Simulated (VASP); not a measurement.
**SrAl2Ge2: equation of state with PBE**

Crystal: SrAl2Ge2.

```xyz
5
Lattice="4.2280 0.0000 0.0000 -2.1140 3.6615 0.0000 0.0000 0.0000 7.4707" Properties=species:S:1:pos:R:3 pbc="T T T"
Sr    0.0000    0.0000    0.0000
Ge    0.0000    2.4410    2.0473
Ge    2.1140    1.2205    5.4234
Al    0.0000    2.4410    4.6609
Al    2.1140    1.2205    2.8099
```

The cell comes from a database or a generator and needn't be the stable form of this composition.

- Program: VASP 6.6.1
- Task: equation of state
- Functional: PBE
- Potentials or basis: VASP PAW PBE potentials, release 64 (Sr_sv, Ge_d, Al)
- Cutoff: 520 eV
- k mesh: 7 × 7 × 4
- Occupations: fermi-dirac, width 0.05 eV
- Spin: no spin polarisation
- Further INCAR settings: ALGO = Normal; EDIFF = 1e-07; NBANDS = 30

```
Equilibrium volume                        : 23.64 Å³/atom
Bulk modulus at fixed shape and positions : 55 GPa
Pressure derivative of the bulk modulus   : 5.2
```

Energy against volume, from the lowest point:
| volume (Å³/atom) | energy (meV/atom) |
| --- | --- |
| 21.743 | 31.18 |
| 22.205 | 17.09 |
| 22.668 | 7.51 |
| 23.131 | 1.96 |
| 23.593 | 0.00 |
| 24.056 | 1.17 |
| 24.518 | 5.11 |

All runs of the series together: 10 min on 1 thread of Intel(R) Xeon(R) Platinum 8259CL CPU @ 2.50GHz (Skylake/Cascade Lake), with other jobs on the host.

Caveat: the cell was scaled at fixed shape and fractional positions, which overstates the stiffness of a crystal with free parameters, most of all of layers and chains.
